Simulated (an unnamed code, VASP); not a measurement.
## Cross-check of CaZn2As2 between VASP and the unnamed code

Aim: how closely do two programs agree when they are given the same cell, functional and k mesh? The cell is taken from a series of runs on this material, whose earlier steps may have relaxed, scaled, displaced or heated it; both programs get it as it stands.

Main program and level: unnamed code; plane waves, with VASP 6.6.1 beside it; single point at PBE.

### 1. The structure

It takes space group P-3m1 (No. 164, trigonal). The conventional cell has a = 4.162 Å, b = 4.162 Å, c = 7.010 Å, α = 90.00°, β = 90.00°, γ = 120.00°. Nearest to As lie 4 Zn at 2.53 to 2.61 Å and 3 Ca at 3.01 Å. Nearest to Zn lie 4 As at 2.53 to 2.61 Å. Nearest to Ca lie 6 As at 3.01 Å. Farther neighbours are not listed.

### 2. VASP: single point, PBE

A single point gives forces, pressure and levels at one fixed geometry, so differences don't come from the geometry; what else differs is listed under the comparison.

Lines of VASP's logs that name or quote its potential files are left out.

Contents of INCAR:

```
SYSTEM = CaZn2As2
PREC = Accurate
ENCUT = 400
EDIFF = 1E-06
NELM = 100
ISMEAR = -1
SIGMA = 0.02
LREAL = .FALSE.
ALGO = Normal
GGA = PE
NBANDS = 28
LORBIT = 11
LWAVE = .FALSE.
LCHARG = .FALSE.
KPAR = 2
ISIF = 2
```

Contents of POSCAR:

```
CaZn2As2
1.0
    4.1620000000      0.0000000000      0.0000000000
   -2.0810000000      3.6043977306      0.0000000000
    0.0000000000      0.0000000000      7.0100000000
As Zn Ca
2 2 1
Direct
    0.6666666667      0.3333333333      0.7417000000
    0.3333333333      0.6666666667      0.2583000000
    0.6666666667      0.3333333333      0.3697000000
    0.3333333333      0.6666666667      0.6303000000
    0.0000000000      0.0000000000      0.0000000000
```

Contents of KPOINTS:

```
Automatic mesh
0
Gamma
6 6 3
0 0 0
```

The projector-augmented-wave data sets are As, Zn and Ca_sv (PBE family, release 64).

Command:

```console
> mpirun -np 2 vasp_std
```

Numbers of over 12 decimals in the logs are rounded to 6 here.

Log:

```text
[banner, memory and clock lines left out]
running    2 mpi-ranks, on    1 nodes
 distrk:  each k-point on    1 cores,    2 groups
 distr:  one band on    1 cores,    1 groups

 POSCAR found type information on POSCAR AsZnCa
 POSCAR found :  3 types and       5 ions
 LDA part: xc-table for (Slater+PW92), standard interpolation
 POSCAR, INCAR and KPOINTS ok, starting setup
 FFT: planning ... GRIDC
 FFT: planning ... GRID_SOFT
 FFT: planning ... GRID
 WAVECAR not read
 entering main loop
       N       E                     dE             d eps       ncg     rms          rms(c)
DAV:   1     0.276337437080E+03    0.27634E+03   -0.17889E+04   952   0.147E+03
DAV:   2     0.240436699499E+01   -0.27393E+03   -0.26739E+03   968   0.350E+02
DAV:   3    -0.171251866604E+02   -0.19530E+02   -0.19132E+02  1184   0.100E+02
DAV:   4    -0.178638051337E+02   -0.73862E+00   -0.73600E+00  1584   0.147E+01
DAV:   5    -0.178723553300E+02   -0.85502E-02   -0.85463E-02  1236   0.149E+00    0.660E+00
DAV:   6    -0.167583088000E+02    0.11140E+01   -0.44909E+00  1224   0.396E+01    0.547E+00
DAV:   7    -0.167442246606E+02    0.14084E-01   -0.13782E+00  1064   0.800E+00    0.248E+00
DAV:   8    -0.167442857085E+02   -0.61048E-04   -0.40897E-02  1384   0.181E+00    0.793E-01
DAV:   9    -0.167449004513E+02   -0.61474E-03   -0.87442E-03  1244   0.135E+00    0.106E-01
DAV:  10    -0.167449933367E+02   -0.92885E-04   -0.12854E-03  1308   0.377E-01    0.615E-02
DAV:  11    -0.167451440842E+02   -0.15075E-03   -0.35713E-04  1124   0.101E-01    0.161E-02
DAV:  12    -0.167451547596E+02   -0.10675E-04   -0.29853E-05  1336   0.499E-02    0.932E-03
DAV:  13    -0.167451553752E+02   -0.61559E-06   -0.10860E-05  1072   0.233E-02    0.260E-03
DAV:  14    -0.167451559031E+02   -0.52796E-06   -0.18527E-06   920   0.864E-03
   1 F= -.16745156E+02 E0= -.16745156E+02  d E =-.281372E-06
```

From OUTCAR (step 2):

```text
ion  position               nearest neighbor table
   1  0.667  0.333  0.742-   4 2.53   4 2.53   4 2.53   3 2.61   5 3.01   5 3.01   5 3.01
   2  0.333  0.667  0.258-   3 2.53   3 2.53   3 2.53   4 2.61   5 3.01   5 3.01   5 3.01
   3  0.667  0.333  0.370-   2 2.53   2 2.53   2 2.53   1 2.61   4 3.02   4 3.02   4 3.02
   4  0.333  0.667  0.630-   1 2.53   1 2.53   1 2.53   2 2.61   3 3.02   3 3.02   3 3.02
   5  0.000  0.000  0.000-   1 3.01   2 3.01   1 3.01   2 3.01   1 3.01   2 3.01

  LATTYP: Found a hexagonal cell.
 ALAT       =     4.1620000000
 C/A-ratio  =     1.6842864008

 Subroutine GETGRP returns: Found 12 space group operations
 (whereof 12 operations were pure point group operations)

The static configuration has the point symmetry D_3d.

 Found     17 irreducible k-points:

   k-points           NKPTS =     17   k-points in BZ     NKDIM =     17   number of bands    NBANDS=     28

   dimension x,y,z NGX =    28 NGY =   28 NGZ =   48
   dimension x,y,z NGXF=    56 NGYF=   56 NGZF=   96

   ENCUT  =  400.0 eV  29.40 Ry    5.42 a.u.   6.79  6.79 11.43*2*pi/ulx,y,z

   NELECT =      44.0000    total number of electrons

 k-points in reciprocal lattice and weights: Automatic mesh
   0.00000000  0.00000000  0.00000000       0.009
   0.16666667  0.00000000  0.00000000       0.056
   0.33333333  0.00000000  0.00000000       0.056
   0.50000000 -0.00000000  0.00000000       0.028
   0.16666667  0.16666667  0.00000000       0.056
   0.33333333  0.16666667  0.00000000       0.111
   0.33333333  0.33333333  0.00000000       0.019
   0.00000000  0.00000000  0.33333333       0.019
   0.16666667  0.00000000  0.33333333       0.056
[...]
-0.16666667  0.50000000  0.33333333       0.111
   0.33333333  0.33333333  0.33333333       0.037

 average (electrostatic) potential at core
       1 -50.5178       2 -50.5178       3 -36.0981       4 -36.0981       5 -46.3164

 E-fermi :   3.9170

 k-point     1 :       0.0000    0.0000    0.0000
  band No.  band energies     occupation
    ...
     18       2.3115      2.00000
     19       2.3115      2.00000
     20       3.5992      2.00000
     21       3.6961      1.99997
     22       3.6961      1.99997
     23       4.1255      0.00006
     24       4.6348      0.00000
     25       5.7744      0.00000
     26       6.2724      0.00000
     27       6.2724      0.00000
    ...

 k-point     2 :       0.1667    0.0000    0.0000
  band No.  band energies     occupation
    ...
     18       0.7341      2.00000
     19       1.8219      2.00000
     20       2.0147      2.00000
     21       3.1258      2.00000
     22       3.1515      2.00000
     23       5.1904      0.00000
     24       5.4108      0.00000
     25       6.3126      0.00000
     26       6.7749      0.00000
     27       6.8705      0.00000
    ...

 k-point     3 :       0.3333    0.0000    0.0000
  band No.  band energies     occupation
    ...
     18      -0.8207      2.00000
     19       0.2532      2.00000
     20       1.4783      2.00000
     21       2.1416      2.00000
     22       2.4694      2.00000
     23       4.6656      0.00000
     24       6.0034      0.00000
     25       6.7460      0.00000
     26       7.2858      0.00000
     27       7.3266      0.00000
    ...

  Total        0.7879265      0.7879265      0.5726965      0.0000000     -0.0000000      0.0000000
  in kB       12.0044838     12.0044838      8.7253393      0.0000000     -0.0000000      0.0000000
  external PRESSURE =      10.9114356 kB  Pullay stress =       0.0000000 kB

  energy-cutoff  :      400.00
  volume of cell :      105.16
      direct lattice vectors                 reciprocal lattice vectors
     4.162000000  0.000000000  0.000000000     0.240269101  0.138719430  0.000000000
    -2.081000000  3.604397731  0.000000000     0.000000000  0.277438861  0.000000000
     0.000000000  0.000000000  7.010000000     0.000000000  0.000000000  0.142653352

 POSITION                                       TOTAL-FORCE (eV/Angst)
 -----------------------------------------------------------------------------------
      2.08100      1.20147      5.19932        -0.000000      0.000000      0.087731
     -0.00000      2.40293      1.81068        -0.000000     -0.000000     -0.087731
      2.08100      1.20147      2.59160        -0.000000     -0.000000     -0.020837
     -0.00000      2.40293      4.41840         0.000000      0.000000      0.020837
      0.00000      0.00000      0.00000        -0.000000      0.000000     -0.000000
 -----------------------------------------------------------------------------------
    total drift:                               -0.000000      0.000000      0.000000

  FREE ENERGIE OF THE ION-ELECTRON SYSTEM (eV)
  ---------------------------------------------------
  free  energy   TOTEN  =       -16.7451559031 eV

  energy  without entropy=      -16.7451556218  energy(sigma->0) =      -16.74515576

 total charge
# of ion       s       p       d       tot
------------------------------------------
    1        1.201   1.619   0.021   2.841
    2        1.201   1.619   0.021   2.841
    3        0.540   0.442   9.761  10.743
    4        0.540   0.442   9.761  10.743
    5        2.033   5.846   0.265   8.144
--------------------------------------------------
tot          5.516   9.968  19.828  35.313

[... 3 further parts left out ...]
```

The run ends at a pressure of 1.09 GPa, with forces up to 0.088 eV/Å.

### 3. The unnamed code: single point, PBE

The unnamed code runs on its default PAW (the set named soft_2) files.

The same cell, functional, mesh and smearing now go to the unnamed code, which takes its cutoff from its data sets.

Contents of input.yaml:

```yaml
crystal:
  lattice:
    - [4.162, 0.0, 0.0]
    - [-2.081, 3.6043977306, 0.0]
    - [0.0, 0.0, 7.01]
  atoms:
    - { symbol: As, position: [0.6666666667, 0.3333333333, 0.7417] }
    - { symbol: As, position: [0.3333333333, 0.6666666667, 0.2583] }
    - { symbol: Zn, position: [0.6666666667, 0.3333333333, 0.3697] }
    - { symbol: Zn, position: [0.3333333333, 0.6666666667, 0.6303] }
    - { symbol: Ca, position: [0.0, 0.0, 0.0] }
kpoints:
  mp_grid: { grid: [6, 6, 3] }
scf:
  occupations: { method: fermi_dirac, width: 0.02 }
hamiltonian:
  xc: pbe
output:
  forces: true
  stress: true
  efg: { quadrupole_moments_barn: { As: 0.311, Zn: 0.122, Ca: -0.0408 } }
```

Command:

```console
> dft run input.yaml --threads 2 --pin off --max-ram 4096MiB --backend cpu --events-out ev --progress --plain --runs-dir out
```

Log:

```text
Engine: dft, aarch64-unknown-linux-gnu
Pseudopotentials: kind: paw
Pseudopotential: As, paw, valence charge 15, recommended cutoff 420 eV (normal), As.paw
Pseudopotential: Zn, paw, valence charge 12, recommended cutoff 420 eV (normal), Zn.paw
Pseudopotential: Ca, paw, valence charge 10, recommended cutoff 420 eV (normal), Ca.paw
Functional definition: PBE
  parameter kappa = 0.804
  parameter beta = 0.066725
  exchange = pbe_x(kappa = kappa, mu = beta*pi^2/3)
  correlation = pbe_c(beta = beta)
Crystal: 5 atoms, lattice volume = 105.161 Å³
Basis set: ecut = 420 eV, 2045 PW (Γ), exchange–correlation on 60×60×96 points (8 copies of the dense FFT grid, shifted against one another)
Bands: 37, of which v1, the nominal top of the filled ones, is band 32 counted from 1 (31 counted from 0)
Symmetry: 12 space group operations
Space group: P-3m1 (ITA 164), of the structure as read, at distance tolerance 4.7e-5 Å
k-points: 17 of 108
Non-local potential: As, projectors of the file, l = 0: 2, l = 1: 2, l = 2: 3, l = 3: 1
Non-local potential: Zn, projectors of the file, l = 0: 2, l = 1: 2, l = 2: 3, l = 3: 1
Non-local potential: Ca, projectors of the file, l = 0: 3, l = 1: 2, l = 2: 2
PAW form: soft (Blöchl's): semilocal exchange-correlation on the pseudo side does not see the compensation charge
PAW one-centre angular grid: As, 590 points (default); XC on 64 Gauss nodes
PAW one-centre angular grid: Zn, 590 points (default); XC on 64 Gauss nodes
PAW one-centre angular grid: Ca, 110 points (default); XC on 64 Gauss nodes
Initial density: superposition of atomic densities (neutral atoms: chi_scale 0, normalization atom), corrected by the library's trained network
Initial wavefunctions: pseudopotential atomic-orbital guess
Functional: x = pbe(κ = 0.804, μ = 0.219515), c = pbe(β = 0.066725)
SCF iter   1: F=—  HF=-18170.472160 eV  |F-HF|=—  |Δ(HF+E_count)|=         —  Δρ=1.51e-3  dr2=3.37e-3  ethr=1.77e-3  ⟨swp⟩=8.8  Hψ=2702  notcnv=0
preconditioner: auto → Resta (q_TF=auto, 2.512 Å⁻¹)  ε∞=5.4  [insulator: Δε(μ)=0.422 eV  Ē_g=11.236 eV  σ=0.020 eV  W_gap=1.00  n_scr=34 (ndim 8)  ℏωp=23.5 eV  f_vac=0.025  D(μ)=0.00/eV (n_scr^D=0)  ε∞_Penn≈5.4]
SCF iter   2: F=—  HF=-18170.472840 eV  |F-HF|=—  |Δ(HF+E_count)|=   6.80e-4  Δρ=9.17e-4  dr2=1.16e-3  ethr=5.27e-6  ⟨swp⟩=2.0  Hψ=1134  notcnv=0  defer=11
SCF iter   3: F=—  HF=-18170.473169 eV  |F-HF|=—  |Δ(HF+E_count)|=   3.29e-4  Δρ=7.89e-4  dr2=4.53e-4  ethr=1.82e-6  ⟨swp⟩=2.0  Hψ=971  notcnv=0  defer=11
SCF iter   4: F=—  HF=-18170.473008 eV  |F-HF|=—  |Δ(HF+E_count)|=   1.61e-4  Δρ=1.71e-4  dr2=4.47e-5  ethr=7.08e-7  ⟨swp⟩=2.0  Hψ=887  notcnv=0  defer=11
SCF iter   5: F=—  HF=-18170.472998 eV  |F-HF|=—  |Δ(HF+E_count)|=   1.01e-5  Δρ=7.71e-5  dr2=9.02e-6  ethr=6.98e-8  ⟨swp⟩=2.0  Hψ=885  notcnv=0  defer=11
SCF iter   6: F=—  HF=-18170.473004 eV  |F-HF|=—  |Δ(HF+E_count)|=   6.18e-6  Δρ=1.75e-5  dr2=3.69e-7  ethr=1.41e-8  ⟨swp⟩=2.1  Hψ=968  notcnv=0  defer=11
SCF iter   7: F=—  HF=-18170.473005 eV  |F-HF|=—  |Δ(HF+E_count)|=   2.19e-7  Δρ=9.29e-6  dr2=1.22e-7  ethr=1.56e-10  ⟨swp⟩=4.7  Hψ=2394  notcnv=0
SCF iter   8: F=-18170.473005 eV  HF=-18170.473005 eV  |F-HF|=2.02e-8  |Δ(HF+E_count)|=   9.58e-8  Δρ=2.80e-6  dr2=1.46e-8  ethr=1.56e-10  ⟨swp⟩=4.0  Hψ=2299  notcnv=0
SCF 1 converged in 8 iterations: F = -18170.473005 eV  dr2 = 1.46e-8
  greatest PAW one-centre occupation: 0.999 electrons in one spin orbital (limit 2), on the As atom at site 1 (counted from 0), in its partial waves of l = 2
SCF converged after 8 iterations
Free energy (F): -18170.473005 eV
Harris-Foulkes:  -18170.473005 eV  (|F-HF|=2.02e-8)
Internal energy: -18170.473005 eV  (E = F + TS)
E sigma→0 (E₀):  -18170.473005 eV
Entropy (-TS):   -0.000000 eV (-0.000 meV/atom)
Fermi energy:    9.560289 eV
--- Per-component energies (eV) ---
  E_band       = -545.551374
  E_kinetic    = 748.633419
  E_local      = -7972.370357  (includes V_loc(G=0)·N_el)
  E_nonlocal   = -51.204638
  E_hartree    = 3779.223983
  E_xc         = -571.692854
  E_vxc        = -435.927040  (∫ρ·V_xc dr)
  E_paw        = -8183.779754  (= ΣΔE_a)
  E_vpaw       = -393.130554  (= ΣTr[D̂ρ^β])
  E_aug_tail   = -0.000686  (compensation charges beyond the density's cutoff)
  E_ewald      = -5919.282118
  E_smearing   = -0.000000  (= −TS)
  E_closure    = 0.000000  (closes the sum)
  Σ components = -18170.473005   (vs F -18170.473005, Δ=0.00e0)
--- Forces (eV/Å), atoms counted from 1 ---
  atom   1  As     0.00000000     0.00000000     0.07754847
  atom   2  As     0.00000000    -0.00000000    -0.07754847
  atom   3  Zn     0.00000000     0.00000000    -0.02247228
  atom   4  Zn     0.00000000    -0.00000000     0.02247228
  atom   5  Ca     0.00000000    -0.00000000     0.00000000
  max |Σ_I F_I| component: 1.04e-17 eV/Å
--- Stress (GPa, compression-positive) ---
        1.101386       0.000000       0.000000
        0.000000       1.101386      -0.000000
        0.000000      -0.000000       0.808201
  P = ⅓ Tr σ = 1.0037 GPa (10.037 kbar)
--- PAW observables at the nuclei: V_zz in 10²¹ V/m², potentials from the cell's mean, atoms counted from 1 ---
  atom   1  As V_zz =    -0.714219   η = 0.0000   by run symmetry: allowed   C_q = -5.3709 MHz
            electrostatic potential = -4515.759191 V   contact ρ = none
  atom   2  As V_zz =    -0.714219   η = 0.0000   by run symmetry: allowed   C_q = -5.3709 MHz
            electrostatic potential = -4515.759191 V   contact ρ = none
  atom   3  Zn V_zz =    +0.890920   η = 0.0000   by run symmetry: allowed   C_q = +2.6282 MHz
            electrostatic potential = -3943.299288 V   contact ρ = none
  atom   4  Zn V_zz =    +0.890920   η = 0.0000   by run symmetry: allowed   C_q = +2.6282 MHz
            electrostatic potential = -3943.299288 V   contact ρ = none
  atom   5  Ca V_zz =    +0.031145   η = 0.0000   by run symmetry: allowed   C_q = -0.0307 MHz
            electrostatic potential = -2215.613472 V   contact ρ = none
```

The job ended after 7 s (2 threads of Arm Neoverse N1, shared host; peak memory 0.45 GiB).

Reading the cycles: dr2 is the Hartree energy of the density residual (eV), the measure of convergence; HF is the Harris–Foulkes estimate of the energy, which meets the free energy F at convergence.

The run ends at a pressure of 1.00 GPa, with forces up to 0.078 eV/Å.

### 4. Comparison

Known differences besides the potentials themselves: the data sets hold 64 valence electrons in the unnamed code (default PAW (the set named soft_2) files) and 44 in VASP; the cutoff is 420 eV in the unnamed code and 400 eV in VASP; VASP leaves aspherical gradient terms in its spheres out (LASPH is not set), the unnamed code keeps them. Total energies have different zeros and are not compared.

Both answers:

| quantity | unnamed code | VASP | difference |
| --- | --- | --- | --- |
| pressure (GPa) | 1.00 | 1.09 | -0.09 |
| gap on the k mesh (eV) | 0.437 | 0.429 | +0.007 |

Forces (eV/Å; atoms numbered as in POSCAR):

| atom | unnamed code x, y, z | VASP x, y, z |
| --- | --- | --- |
| As1 | 0.000, 0.000, 0.078 | 0.000, 0.000, 0.088 |
| As2 | 0.000, 0.000, -0.078 | 0.000, 0.000, -0.088 |
| Zn3 | 0.000, 0.000, -0.022 | 0.000, 0.000, -0.021 |
| Zn4 | 0.000, 0.000, 0.022 | 0.000, 0.000, 0.021 |
| Ca5 | 0.000, 0.000, 0.000 | 0.000, 0.000, 0.000 |

The forces differ by 3.8 meV/Å r.m.s., which is 11.4 % of the r.m.s. force of 0.03 eV/Å (both taken over all components). A gap on the mesh is an upper bound, since the band edges may lie between its points.

### 5. Summary of results

```yaml
r_m_s_force_difference_single_point_pbe: 3.8 meV/Å
```

In words: The r.m.s. force difference is 3.8 meV/Å (single point, PBE), within the 12 meV/Å picked in this series as the mark of a large difference. How closely two codes agree says nothing of how well the functional describes the real material.

[Lines on the potential files, build, host, timing and source positions are cut from VASP's logs without a mark.]

[Logs are printed without paths, hosts, clocks, repeated set-up lines and the standing remarks that a program may print on its own settings, such as how far it seeks lower states.]

[Hosts, paths, dates, database ids (printed as entryN), source tags and the programs' standing remarks are cut or masked in the printed files.]
